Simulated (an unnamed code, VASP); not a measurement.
# Cross-check of EuO between VASP and the unnamed code

Wanted: the spread between two codes on one cell, functional and k mesh. The cell comes out of the VASP series on this material, whose earlier steps may have relaxed, scaled or displaced it; both programs get it as it stands.

Main program and level: unnamed code; plane waves, with VASP 6.6.1 beside it; relaxation of cell and atoms at LDA and relaxation of cell and atoms at LDA, DFT+U.

### 1. The structure

Symmetry: Fm-3m, No. 225, cubic system. The conventional cell has a = 4.905 Å, b = 4.905 Å, c = 4.905 Å, α = 90.00°, β = 90.00°, γ = 90.00°. Nearest to Eu lie 6 O at 2.45 Å. O has 6 Eu at 2.45 Å nearest. Farther neighbours and most contacts between anions are not listed.

### 2. The unnamed code: relaxation of cell and atoms, LDA

The unnamed code runs on its default PAW (the set named soft_2) files.

The relaxed volume is the usual yardstick between codes: its relative difference is about their pressure difference at one cell divided by the bulk modulus.

input.yaml

```yaml
crystal:
  lattice:
    - [0.0, 2.452665733, 2.452665733]
    - [2.452665733, 0.0, 2.452665733]
    - [2.452665733, 2.452665733, 0.0]
  atoms:
    - { symbol: Eu, position: [0.0, 0.0, 0.0], spin: 7.0 }
    - { symbol: O, position: [0.5, 0.5, 0.5] }
hamiltonian:
  xc: lda
  pseudopotentials: { kind: paw }
magnetization:
  spin_polarized: true
kpoints:
  mp_grid: { grid: [16, 16, 16] }
scf:
  occupations: { method: methfessel_paxton, width: 0.15 }
relax:
  f_tol: 0.01
  max_steps: 60
  cell: { stress_tol: 0.05 }
output:
  forces: true
  stress: true
```

Started as:

```console
$ dft run input.yaml --threads 4 --pin off --max-ram 9216MiB --backend cpu --events-out ev --progress --plain --runs-dir out
```

Numbers of over 12 decimals in the logs are rounded to 6 here.

Output:

```text
Engine: dft, x86_64-unknown-linux-gnu
Pseudopotentials: kind: paw
Pseudopotential: Eu, paw, valence charge 17, recommended cutoff 420 eV (normal), Eu.paw
Pseudopotential: O, paw, valence charge 6, recommended cutoff 420 eV (normal), O.paw
Functional definition: SPW92
  exchange = slater_x
  correlation = pw_c
Crystal: 2 atoms, lattice volume = 29.508 Å³
Basis set: ecut = 420 eV, 561 PW (Γ)
Bands: 19, of which v1, the nominal top of the filled ones, is band 12 counted from 1 (11 counted from 0)
Symmetry: 48 space group operations
Space group: Fm-3m (ITA 225), of the structure as read, at distance tolerance 3.1e-5 Å
Magnetic group: BNS 225.116 (UNI 1618), of the structure as read, at distance tolerance 3.1e-5 Å
k-points: 145 of 4096
Non-local potential: Eu, projectors of the file, l = 0: 3, l = 1: 2, l = 2: 2, l = 3: 3
Non-local potential: O, projectors of the file, l = 0: 2, l = 1: 2, l = 2: 1
PAW form: soft (Blöchl's): semilocal exchange-correlation on the pseudo side does not see the compensation charge
PAW frozen core: Eu, regenerated for the run's functional, and the local potential with it (the file was generated under x = pbe(κ = 0.804, μ = 0.219515), c = pbe(β = 0.066725))
PAW frozen core: O, regenerated for the run's functional, and the local potential with it (the file was generated under x = pbe(κ = 0.804, μ = 0.219515), c = pbe(β = 0.066725))
PAW one-centre angular grid: Eu, 590 points (default); XC on 64 Gauss nodes
PAW one-centre angular grid: O, 110 points (default); XC on 64 Gauss nodes
Initial density: superposition of atomic densities (chi_scale 0.1, normalization cell)
Starting moments: Σ|m| = 7 μB on 1 of 2 sites
Initial wavefunctions: pseudopotential atomic-orbital guess
Functional: x = slater, c = lda
SCF iter   1: F=—  HF=-9125.215290 eV  |F-HF|=—  |Δ(HF+E_count)|=         —  Δρ=6.58e-2 (↑5.87e-2 ↓6.58e-2)  dr2=4.69e0  dr2_m=1.65e-1  M=6.681 μB ∫|m|=6.760 μB  β_m=0.30  ethr=3.10e-3  ⟨swp⟩=5.1  Hψ=23503  notcnv=0
Mixer restart at iter 1: flushing history
preconditioner: auto → Kerker (q_TF=auto, 2.617 Å⁻¹)  [metal: Δε(μ)=0.015 eV  Ē_g=13.657 eV  σ=0.150 eV  W_gap=0.06  n_scr=14 (ndim 8)  ℏωp=31.3 eV  f_vac=0.000  D(μ)=3.99/eV (n_scr^D=58)]
spin=Collinear: Kerker preconditioning applied to the charge; magnetization (m = ρ↑ − ρ↓) channel mixes plain (no charge-response kernel on spin).
SCF iter   2: F=—  HF=-9124.383658 eV  |F-HF|=—  |Δ(HF+E_count)|=   8.32e-1  Δρ=3.36e-2 (↑2.97e-2 ↓3.36e-2)  dr2=1.18e0  dr2_m=9.30e-2  M=6.675 μB ∫|m|=6.779 μB  β_m=0.43  ethr=3.10e-3  ⟨swp⟩=2.1  Hψ=11619  notcnv=0  defer=314
SCF iter   3: F=—  HF=-9124.251633 eV  |F-HF|=—  |Δ(HF+E_count)|=   1.32e-1  Δρ=1.78e-2 (↑1.78e-2 ↓1.39e-2)  dr2=1.29e-1  dr2_m=2.27e-2  M=6.693 μB ∫|m|=6.829 μB  β_m=0.72  ethr=3.10e-3  ⟨swp⟩=2.3  Hψ=10014  notcnv=0  defer=316
SCF iter   4: F=—  HF=-9124.387560 eV  |F-HF|=—  |Δ(HF+E_count)|=   1.36e-1  Δρ=1.10e-2 (↑1.10e-2 ↓3.46e-3)  dr2=4.52e-2  dr2_m=6.40e-3  M=6.771 μB ∫|m|=6.923 μB  β_m=0.86  ethr=5.62e-4  ⟨swp⟩=2.6  Hψ=9837  notcnv=0  defer=312
SCF iter   5: F=—  HF=-9124.422223 eV  |F-HF|=—  |Δ(HF+E_count)|=         —  Δρ=3.49e-3 (↑3.49e-3 ↓2.08e-3)  dr2=8.97e-3  dr2_m=3.48e-4  M=6.794 μB ∫|m|=6.947 μB  β_m=0.86  ethr=1.97e-4  ⟨swp⟩=2.1  Hψ=10110  notcnv=0  defer=312
Mixer restart at iter 5: flushing history
SCF iter   6: F=—  HF=-9124.428154 eV  |F-HF|=—  |Δ(HF+E_count)|=   5.93e-3  Δρ=4.47e-3 (↑4.47e-3 ↓1.30e-3)  dr2=8.93e-3  dr2_m=9.68e-4  M=6.814 μB ∫|m|=6.970 μB  β_m=0.93  ethr=3.90e-5  ⟨swp⟩=2.1  Hψ=8918  notcnv=0  defer=312
SCF iter   7: F=—  HF=-9124.433056 eV  |F-HF|=—  |Δ(HF+E_count)|=   4.90e-3  Δρ=1.58e-3 (↑1.58e-3 ↓8.73e-4)  dr2=7.58e-4  dr2_m=1.76e-4  M=6.817 μB ∫|m|=6.973 μB  β_m=0.82  ethr=3.88e-5  ⟨swp⟩=2.0  Hψ=10307  notcnv=0  defer=312
SCF iter   8: F=—  HF=-9124.432415 eV  |F-HF|=—  |Δ(HF+E_count)|=   6.42e-4  Δρ=3.10e-4 (↑2.63e-4 ↓3.10e-4)  dr2=8.74e-5  dr2_m=6.11e-7  M=6.829 μB ∫|m|=6.986 μB  β_m=0.91  ethr=3.30e-6  ⟨swp⟩=2.0  Hψ=10930  notcnv=0  defer=312
SCF iter   9: F=—  HF=-9124.421305 eV  |F-HF|=—  |Δ(HF+E_count)|=         —  Δρ=1.66e-3 (↑1.66e-3 ↓3.25e-4)  dr2=6.76e-4  dr2_m=2.01e-4  M=6.844 μB ∫|m|=7.006 μB  β_m=0.91  ethr=3.80e-7  ⟨swp⟩=2.1  Hψ=8557  notcnv=0  defer=312
Mixer restart at iter 9: flushing history
iteration 9: the input's own smearing fills from here on; a Gaussian of 0.15 eV has filled iterations ahead of it
SCF iter  10: F=—  HF=-9124.421801 eV  |F-HF|=—  |Δ(HF+E_count)|=   4.96e-4  S|Δr|=    0.00e0  Δρ=3.38e-3 (↑3.38e-3 ↓5.64e-4)  dr2=2.72e-3  dr2_m=7.72e-4  M=6.834 μB ∫|m|=6.997 μB  β_m=0.46  ethr=3.80e-7  ⟨swp⟩=3.1  Hψ=11240  notcnv=0  defer=312  recentre
SCF iter  11: F=—  HF=-9124.421250 eV  |F-HF|=—  |Δ(HF+E_count)|=   5.51e-4  S|Δr|=    0.00e0  Δρ=9.55e-4 (↑9.55e-4 ↓1.84e-4)  dr2=2.25e-4  dr2_m=6.81e-5  M=6.844 μB ∫|m|=7.007 μB  β_m=0.55  ethr=3.80e-7  ⟨swp⟩=3.1  Hψ=11051  notcnv=0  defer=312
SCF iter  12: F=—  HF=-9124.421223 eV  |F-HF|=—  |Δ(HF+E_count)|=   2.71e-5  S|Δr|=    0.00e0  Δρ=1.10e-4 (↑1.10e-4 ↓5.12e-5)  dr2=2.51e-6  dr2_m=1.28e-6  M=6.842 μB ∫|m|=7.007 μB  β_m=0.55  ethr=3.80e-7  ⟨swp⟩=2.3  Hψ=8315  notcnv=0  defer=312
SCF iter  13: F=—  HF=-9124.421224 eV  |F-HF|=—  |Δ(HF+E_count)|=   7.26e-7  S|Δr|=    0.00e0  Δρ=7.42e-5 (↑7.42e-5 ↓4.73e-5)  dr2=8.66e-7  dr2_m=6.66e-7  M=6.842 μB ∫|m|=7.007 μB  β_m=0.78  ethr=1.09e-8  ⟨swp⟩=2.5  Hψ=8494  notcnv=0  defer=312
SCF iter  14: F=-9124.421225 eV  HF=-9124.421225 eV  |F-HF|=3.67e-8  |Δ(HF+E_count)|=   4.74e-7  S|Δr|=    0.00e0  Δρ=6.72e-6 (↑6.72e-6 ↓5.89e-6)  dr2=4.25e-8  dr2_m=5.47e-10  M=6.843 μB ∫|m|=7.008 μB  ethr=4.35e-10  ⟨swp⟩=3.8  Hψ=22060  notcnv=0
SCF 1 converged in 14 iterations: F = -9124.421225 eV  dr2 = 4.25e-8
  greatest PAW one-centre occupation: 1.000 electrons in one spin orbital (limit 2), on the Eu atom at site 0 (counted from 0), in its partial waves of l = 0
relax step   1: F+E_penalty+E_count = -9124.42122451 eV  Δ(F+E_penalty+E_count) = +0.000e0 eV  max|allowed force component| = 9.039e-30 eV/Å  Δτ_max = 0.0000 Å  P = -0.207 GPa  Ω = 29.508 Å³  (14 SCF iters, dr2 threshold 1.00e-7 eV, accepted)
[...]
relax step   2: F+E_penalty+E_count = -9124.42155362 eV  Δ(F+E_penalty+E_count) = -3.291e-4 eV  max|allowed force component| = 8.562e-30 eV/Å  Δτ_max = 0.0000 Å  P = +0.163 GPa  Ω = 29.428 Å³  energy of the carried Pulay correction = +3.181e-4 eV  (6 SCF iters, dr2 threshold 1.07e-7 eV, accepted)
[...]
relax step   3: F+E_penalty+E_count = -9124.42143153 eV  Δ(F+E_penalty+E_count) = +1.221e-4 eV  max|allowed force component| = 8.530e-30 eV/Å  Δτ_max = 0.0000 Å  P = -0.000 GPa  Ω = 29.463 Å³  energy of the carried Pulay correction = +1.782e-4 eV  (6 SCF iters, dr2 threshold 6.64e-8 eV, accepted)
[...]
relax step   4: F+E_penalty+E_count = -9124.42123724 eV  Δ(F+E_penalty+E_count) = +1.943e-4 eV  max|allowed force component| = 6.122e-30 eV/Å  Δτ_max = 0.0000 Å  P = -0.009 GPa  Ω = 29.463 Å³  stress off target by 8.56e-3 GPa  SCF on the basis re-selected at this cell (its energy is not comparable with the rows above)  (6 SCF iters)
basis re-selected at this cell: Δ(F+E_penalty+E_count) = +1.943e-4 eV, ΔP = -0.008 GPa vs the last step (what re-selecting the basis moved, of the pressure what is left beyond the Pulay correction that the steps carried, after the strain that the cell walked since its last selection, with what the two solves' SCF thresholds leave and, on support functions, any second-order correction that the steps lacked; it is no m [...]
SCF converged after 6 iterations
Stability not checked: this state was not tested for a lower state beside it, because cold or Methfessel-Paxton smearing, or corrected tetrahedra, fill the levels in a way that the test cannot read (fill_not_monotonic; see scf.lower_state_search)
Magnetization: 6.8417 μB (14.9209 up, 8.0791 down)
Absolute magnetization: 7.0068 μB (∫|ρ↑−ρ↓|, with the PAW one-centre terms)
Spin contamination: 0.0185 ħ² per cell (⟨S²⟩ above its minimum at these occupations)
Per-site moments (μB) at R_I (Å): [(6.466187, 1.011211), (-0.063289, 1.011211)]
Free energy (F): -9124.421237 eV
Harris-Foulkes:  -9124.421237 eV  (|F-HF|=1.27e-11)
Internal energy: -9124.432049 eV  (E = F + TS)
E sigma→0 (E₀):  -9124.423940 eV
Entropy (-TS):   0.010812 eV (5.406 meV/atom)
Fermi energy:    16.022793 eV
--- Per-component energies (eV) ---
  E_band       = 105.528882
  E_kinetic    = 537.533423
  E_local      = -1772.189566  (includes V_loc(G=0)·N_el)
  E_nonlocal   = 515.786558
  E_hartree    = 690.936383
  E_xc         = -254.362134
  E_vxc        = -303.671704  (∫ρ·V_xc dr)
  E_paw        = -6328.732861  (= ΣΔE_a)
  E_vpaw       = -253.805156  (= ΣTr[D̂ρ^β])
  E_aug_tail   = 0.002461  (compensation charges beyond the density's cutoff)
  E_ewald      = -2514.638123
  E_core_change = 1.231810  (= ΣΔE_core)
  E_smearing   = 0.010812  (= −TS)
  E_closure    = -0.000000  (closes the sum)
  Σ components = -9124.421237   (vs F -9124.421237, Δ=0.00e0)
--- Forces (eV/Å), atoms counted from 1 ---
  atom   1  Eu    -0.00000000     0.00000000    -0.00000000
  atom   2  O      0.00000000    -0.00000000     0.00000000
  max |Σ_I F_I| component: 1.19e-29 eV/Å
--- Stress (GPa, compression-positive) ---
       -0.008557      -0.000000      -0.000000
       -0.000000      -0.008557      -0.000000
       -0.000000      -0.000000      -0.008557
  P = ⅓ Tr σ = -0.0086 GPa (-0.086 kbar)
--- Relaxed structure (3 steps of the walk, 3 accepted, 1 SCFs on fresh bases) ---
  F+E_penalty+E_count = -9124.42123724 eV   max|allowed force component| = 6.122e-30 eV/Å   (the final SCF, on the basis selected at the relaxed cell)
  cell:  # Å, volume = 29.4635 Å³
    - [0, 2.451421, 2.451421]
    - [2.451421, 0, 2.451421]
    - [2.451421, 2.451421, 0]
  atoms:
    - { symbol: Eu, position: [0, 0, 0] }
    - { symbol: O, position: [0.5, 0.5, 0.5] }
```

The job ended after 8.2 s (4 threads of Intel Xeon at 2.60GHz (Ice Lake), shared host; peak memory 0.52 GiB).

### 3. VASP: relaxation of cell and atoms, LDA

The same cell, functional (in two slightly different forms), mesh and smearing now go to VASP, with its own data sets and cutoff.

Lines of VASP's logs that name or quote its potential files are left out.

INCAR

```
SYSTEM = EuO
PREC = Accurate
ENCUT = 520
EDIFF = 1E-06
NELM = 150
ISMEAR = 1
SIGMA = 0.15
LREAL = .FALSE.
ALGO = Normal
GGA = CA
NBANDS = 23
ISPIN = 2
MAGMOM = 7 0
LMAXMIX = 6
AMIX = 0.2
BMIX = 1E-04
AMIX_MAG = 0.8
BMIX_MAG = 1E-04
LORBIT = 11
LWAVE = .FALSE.
LCHARG = .FALSE.
KPAR = 4
IBRION = 2
NSW = 50
ISIF = 3
EDIFFG = -0.006
```

POSCAR

```
EuO
1.0
    0.0000000000      2.4526657330      2.4526657330
    2.4526657330      0.0000000000      2.4526657330
    2.4526657330      2.4526657330      0.0000000000
Eu O
1 1
Direct
    0.0000000000      0.0000000000      0.0000000000
    0.5000000000      0.5000000000      0.5000000000
```

KPOINTS

```
Automatic mesh
0
Gamma
16 16 16
0 0 0
```

PAW data sets: Eu and O (PBE family, release 64).

Started as:

```console
$ mpirun -np 4 vasp_std
```

Output:

```text
[banner, memory and clock lines left out]
running    4 mpi-ranks, on    1 nodes
 distrk:  each k-point on    1 cores,    4 groups
 distr:  one band on    1 cores,    1 groups

 POSCAR found type information on POSCAR EuO
 POSCAR found :  2 types and       2 ions
|                                                                             |
|               ----> ADVICE to this user running VASP <----                  |
|                                                                             |
|     You enforced a specific xc type in the INCAR file but a different       |
|     [... a line on the potential file left out ...]
|     I HOPE YOU KNOW WHAT YOU ARE DOING!                                     |
|                                                                             |

 LDA part: xc-table for (Slater(with rela. corr.)+CA(PZ))
 , standard interpolation
 POSCAR, INCAR and KPOINTS ok, starting setup
 FFT: planning ... GRIDC
 FFT: planning ... GRID_SOFT
 FFT: planning ... GRID
 WAVECAR not read
 entering main loop
       N       E                     dE             d eps       ncg     rms          rms(c)
DAV:   1     0.135407564001E+03    0.13541E+03   -0.87504E+03 18839   0.481E+03
DAV:   2    -0.614349867510E+01   -0.14155E+03   -0.12337E+03 18479   0.412E+02
DAV:   3    -0.204510296210E+02   -0.14308E+02   -0.13948E+02 18301   0.103E+02
DAV:   4    -0.224855785953E+02   -0.20345E+01   -0.19960E+01 25381   0.231E+01
DAV:   5    -0.225383082361E+02   -0.52730E-01   -0.52523E-01 19515   0.545E+00    0.339E+01
DAV:   6    -0.234508599087E+02   -0.91255E+00   -0.65979E+00 22491   0.453E+01    0.280E+01
DAV:   7    -0.233155661551E+02    0.13529E+00   -0.10879E+00 20190   0.159E+01    0.215E+01
DAV:   8    -0.232662673722E+02    0.49299E-01   -0.18782E-01 22336   0.585E+00    0.158E+01
DAV:   9    -0.232417773219E+02    0.24490E-01   -0.69991E-02 22724   0.577E+00    0.546E+00
DAV:  10    -0.232344411264E+02    0.73362E-02   -0.61721E-02 21017   0.492E+00    0.566E-01
DAV:  11    -0.232341381842E+02    0.30294E-03   -0.66526E-03 21764   0.111E+00    0.577E-01
DAV:  12    -0.232340608259E+02    0.77358E-04   -0.24654E-04 23505   0.102E-01    0.498E-01
DAV:  13    -0.232338739969E+02    0.18683E-03   -0.55578E-05 20602   0.947E-02    0.401E-01
DAV:  14    -0.232336536962E+02    0.22030E-03   -0.27519E-04 18009   0.216E-01    0.185E-01
DAV:  15    -0.232336469842E+02    0.67119E-05   -0.22091E-05 21095   0.407E-02    0.681E-02
DAV:  16    -0.232336469989E+02   -0.14696E-07   -0.13341E-06 12924   0.129E-02
   1 F= -.23233647E+02 E0= -.23237409E+02  d E =-.232336E+02  mag=     6.8260
 curvature:   0.00 expect dE= 0.000E+00 dE for cont linesearch  0.000E+00
 trial: gam= 0.00000 g(F)=  0.463E-59 g(S)=  0.568E-05 ort = 0.000E+00 (trialstep = 0.100E+01)
 search vector abs. value=  0.568E-05
 reached required accuracy - stopping structural energy minimisation
```

Parts of OUTCAR (step 3):

```text
ion  position               nearest neighbor table
   1  0.000  0.000  0.000-   2 2.45   2 2.45   2 2.45   2 2.45   2 2.45   2 2.45
   2  0.500  0.500  0.500-   1 2.45   1 2.45   1 2.45   1 2.45   1 2.45   1 2.45

  LATTYP: Found a face centered cubic cell.
 ALAT       =     4.9053314660

 Subroutine GETGRP returns: Found 48 space group operations
 (whereof 48 operations were pure point group operations)

The static configuration has the point symmetry O_h .

 Found    145 irreducible k-points:

   k-points           NKPTS =    145   k-points in BZ     NKDIM =    145   number of bands    NBANDS=     23

   dimension x,y,z NGX =    28 NGY =   28 NGZ =   28
   dimension x,y,z NGXF=    56 NGYF=   56 NGZF=   56

   ENCUT  =  520.0 eV  38.22 Ry    6.18 a.u.   6.45  6.45  6.45*2*pi/ulx,y,z

   NELECT =      23.0000    total number of electrons

 k-points in reciprocal lattice and weights: Automatic mesh
   0.00000000  0.00000000  0.00000000       0.000
   0.06250000  0.00000000  0.00000000       0.002
   0.12500000  0.00000000  0.00000000       0.002
   0.18750000  0.00000000  0.00000000       0.002
   0.25000000  0.00000000  0.00000000       0.002
   0.31250000  0.00000000  0.00000000       0.002
   0.37500000  0.00000000  0.00000000       0.002
   0.43750000  0.00000000  0.00000000       0.002
   0.50000000  0.00000000  0.00000000       0.001
[...]
-0.31250000  0.50000000  0.18750000       0.003
  -0.25000000  0.50000000  0.25000000       0.001

 average (electrostatic) potential at core
       1 -37.4491       2 -70.7416

 E-fermi :   5.2086

 spin component 1
 k-point     1 :       0.0000    0.0000    0.0000
  band No.  band energies     occupation
    ...
      8       0.9321      1.00000
      9       4.4566      1.00000
     10       4.9945      1.03074
     11       4.9945      1.03074
     12       4.9945      1.03074
     13       5.3828     -0.03478
     14       5.3828     -0.03478
     15       5.3828     -0.03478
     16       5.7335     -0.00000
     17       6.8184     -0.00000
    ...

 k-point     2 :       0.0625    0.0000    0.0000
  band No.  band energies     occupation
    ...
      8       0.8744      1.00000
      9       4.4473      1.00000
     10       4.9702      1.02358
     11       4.9702      1.02358
     12       4.9950      1.03086
     13       5.3057      0.05983
     14       5.3405     -0.00767
     15       5.3405     -0.00767
     16       5.9754     -0.00000
     17       6.8574     -0.00000
    ...

 k-point     3 :       0.1250    0.0000    0.0000
  band No.  band energies     occupation
    ...
      9       4.4265      1.00000
     10       4.9116      1.00852
     11       4.9116      1.00852
     12       4.9962      1.03116
     13       5.1838      0.63781
     14       5.2434      0.30958
     15       5.2434      0.30958
     16       6.5682     -0.00000
     17       6.9567     -0.00000
     18       7.2656     -0.00000
    ...

 k-point     4 :       0.1875    0.0000    0.0000
  band No.  band energies     occupation
    ...
     11       4.8433      1.00154
     12       4.9980      1.03162
     13       5.0800      1.00331
     14       5.1388      0.85043
     15       5.1388      0.85043
     16       7.0919     -0.00000
     17       7.3888     -0.00000
     18       7.7505     -0.00000
     19       7.7505     -0.00000
     20      10.6203      0.00000
    ...

 k-point     5 :       0.2500    0.0000    0.0000
  band No.  band energies     occupation
    ...
     11       4.7814      1.00021
     12       5.0001      1.03213
     13       5.0099      1.03412
     14       5.0523      1.02895
     15       5.0523      1.02895
     16       7.2542     -0.00000
     17       8.3374      0.00000
     18       8.3400      0.00000
     19       8.3400      0.00000
     20      11.3914      0.00000
    ...

 k-point     6 :       0.3125    0.0000    0.0000
  band No.  band energies     occupation
    ...
     11       4.7324      1.00003
     12       4.9698      1.02343
     13       4.9899      1.02949
     14       4.9899      1.02949
     15       5.0022      1.03262
     16       7.4388     -0.00000
     17       8.9711      0.00000
     18       8.9711      0.00000
     19       9.3155      0.00000
     20      12.2153      0.00000
    ...

  Total        0.0088602      0.0088602      0.0088602     -0.0000000     -0.0000000      0.0000000
  in kB        0.4810702      0.4810702      0.4810702     -0.0000000     -0.0000000      0.0000000
  external PRESSURE =       0.4810702 kB  Pullay stress =       0.0000000 kB

  energy-cutoff  :      520.00
  volume of cell :       29.51
      direct lattice vectors                 reciprocal lattice vectors
     0.000000000  2.452665733  2.452665733    -0.203859822  0.203859822  0.203859822
     2.452665733  0.000000000  2.452665733     0.203859822 -0.203859822  0.203859822
     2.452665733  2.452665733  0.000000000     0.203859822  0.203859822 -0.203859822

 POSITION                                       TOTAL-FORCE (eV/Angst)
 -----------------------------------------------------------------------------------
      0.00000      0.00000      0.00000        -0.000000     -0.000000     -0.000000
      2.45267      2.45267      2.45267         0.000000      0.000000      0.000000
 -----------------------------------------------------------------------------------
    total drift:                                0.000000      0.000000      0.000000

  FREE ENERGIE OF THE ION-ELECTRON SYSTEM (eV)
  ---------------------------------------------------
  free  energy   TOTEN  =       -23.2336469989 eV

  energy  without entropy=      -23.2449339423  energy(sigma->0) =      -23.23740931

 reached required accuracy - stopping structural energy minimisation

 total charge
# of ion       s       p       d       f       tot
--------------------------------------------------
    1        2.030   5.723   0.526   6.549  14.828
    2        1.546   3.418   0.000   0.000   4.964
--------------------------------------------------
tot          3.576   9.141   0.526   6.549  19.792

 magnetization (x)
# of ion       s       p       d       f       tot
--------------------------------------------------
    1       -0.007  -0.076   0.138   6.465   6.520
    2       -0.005  -0.075   0.000   0.000  -0.081
--------------------------------------------------
tot         -0.012  -0.152   0.138   6.465   6.440

[... 6 further parts left out ...]
```

Oxides and halides of Eu are often magnetic insulators, and a metal at this level, without U or exact exchange, may be an artefact.

[end of part 1 of 2]

[Lines on the potential files, build, host, timing and source positions are cut from VASP's logs without a mark.]

[Logs are printed without paths, hosts, clocks, repeated set-up lines and the standing remarks that a program may print on its own settings, such as how far it seeks lower states.]

[Hosts, paths, dates, database ids (printed as entryN), source tags and the programs' standing remarks are cut or masked in the printed files.]
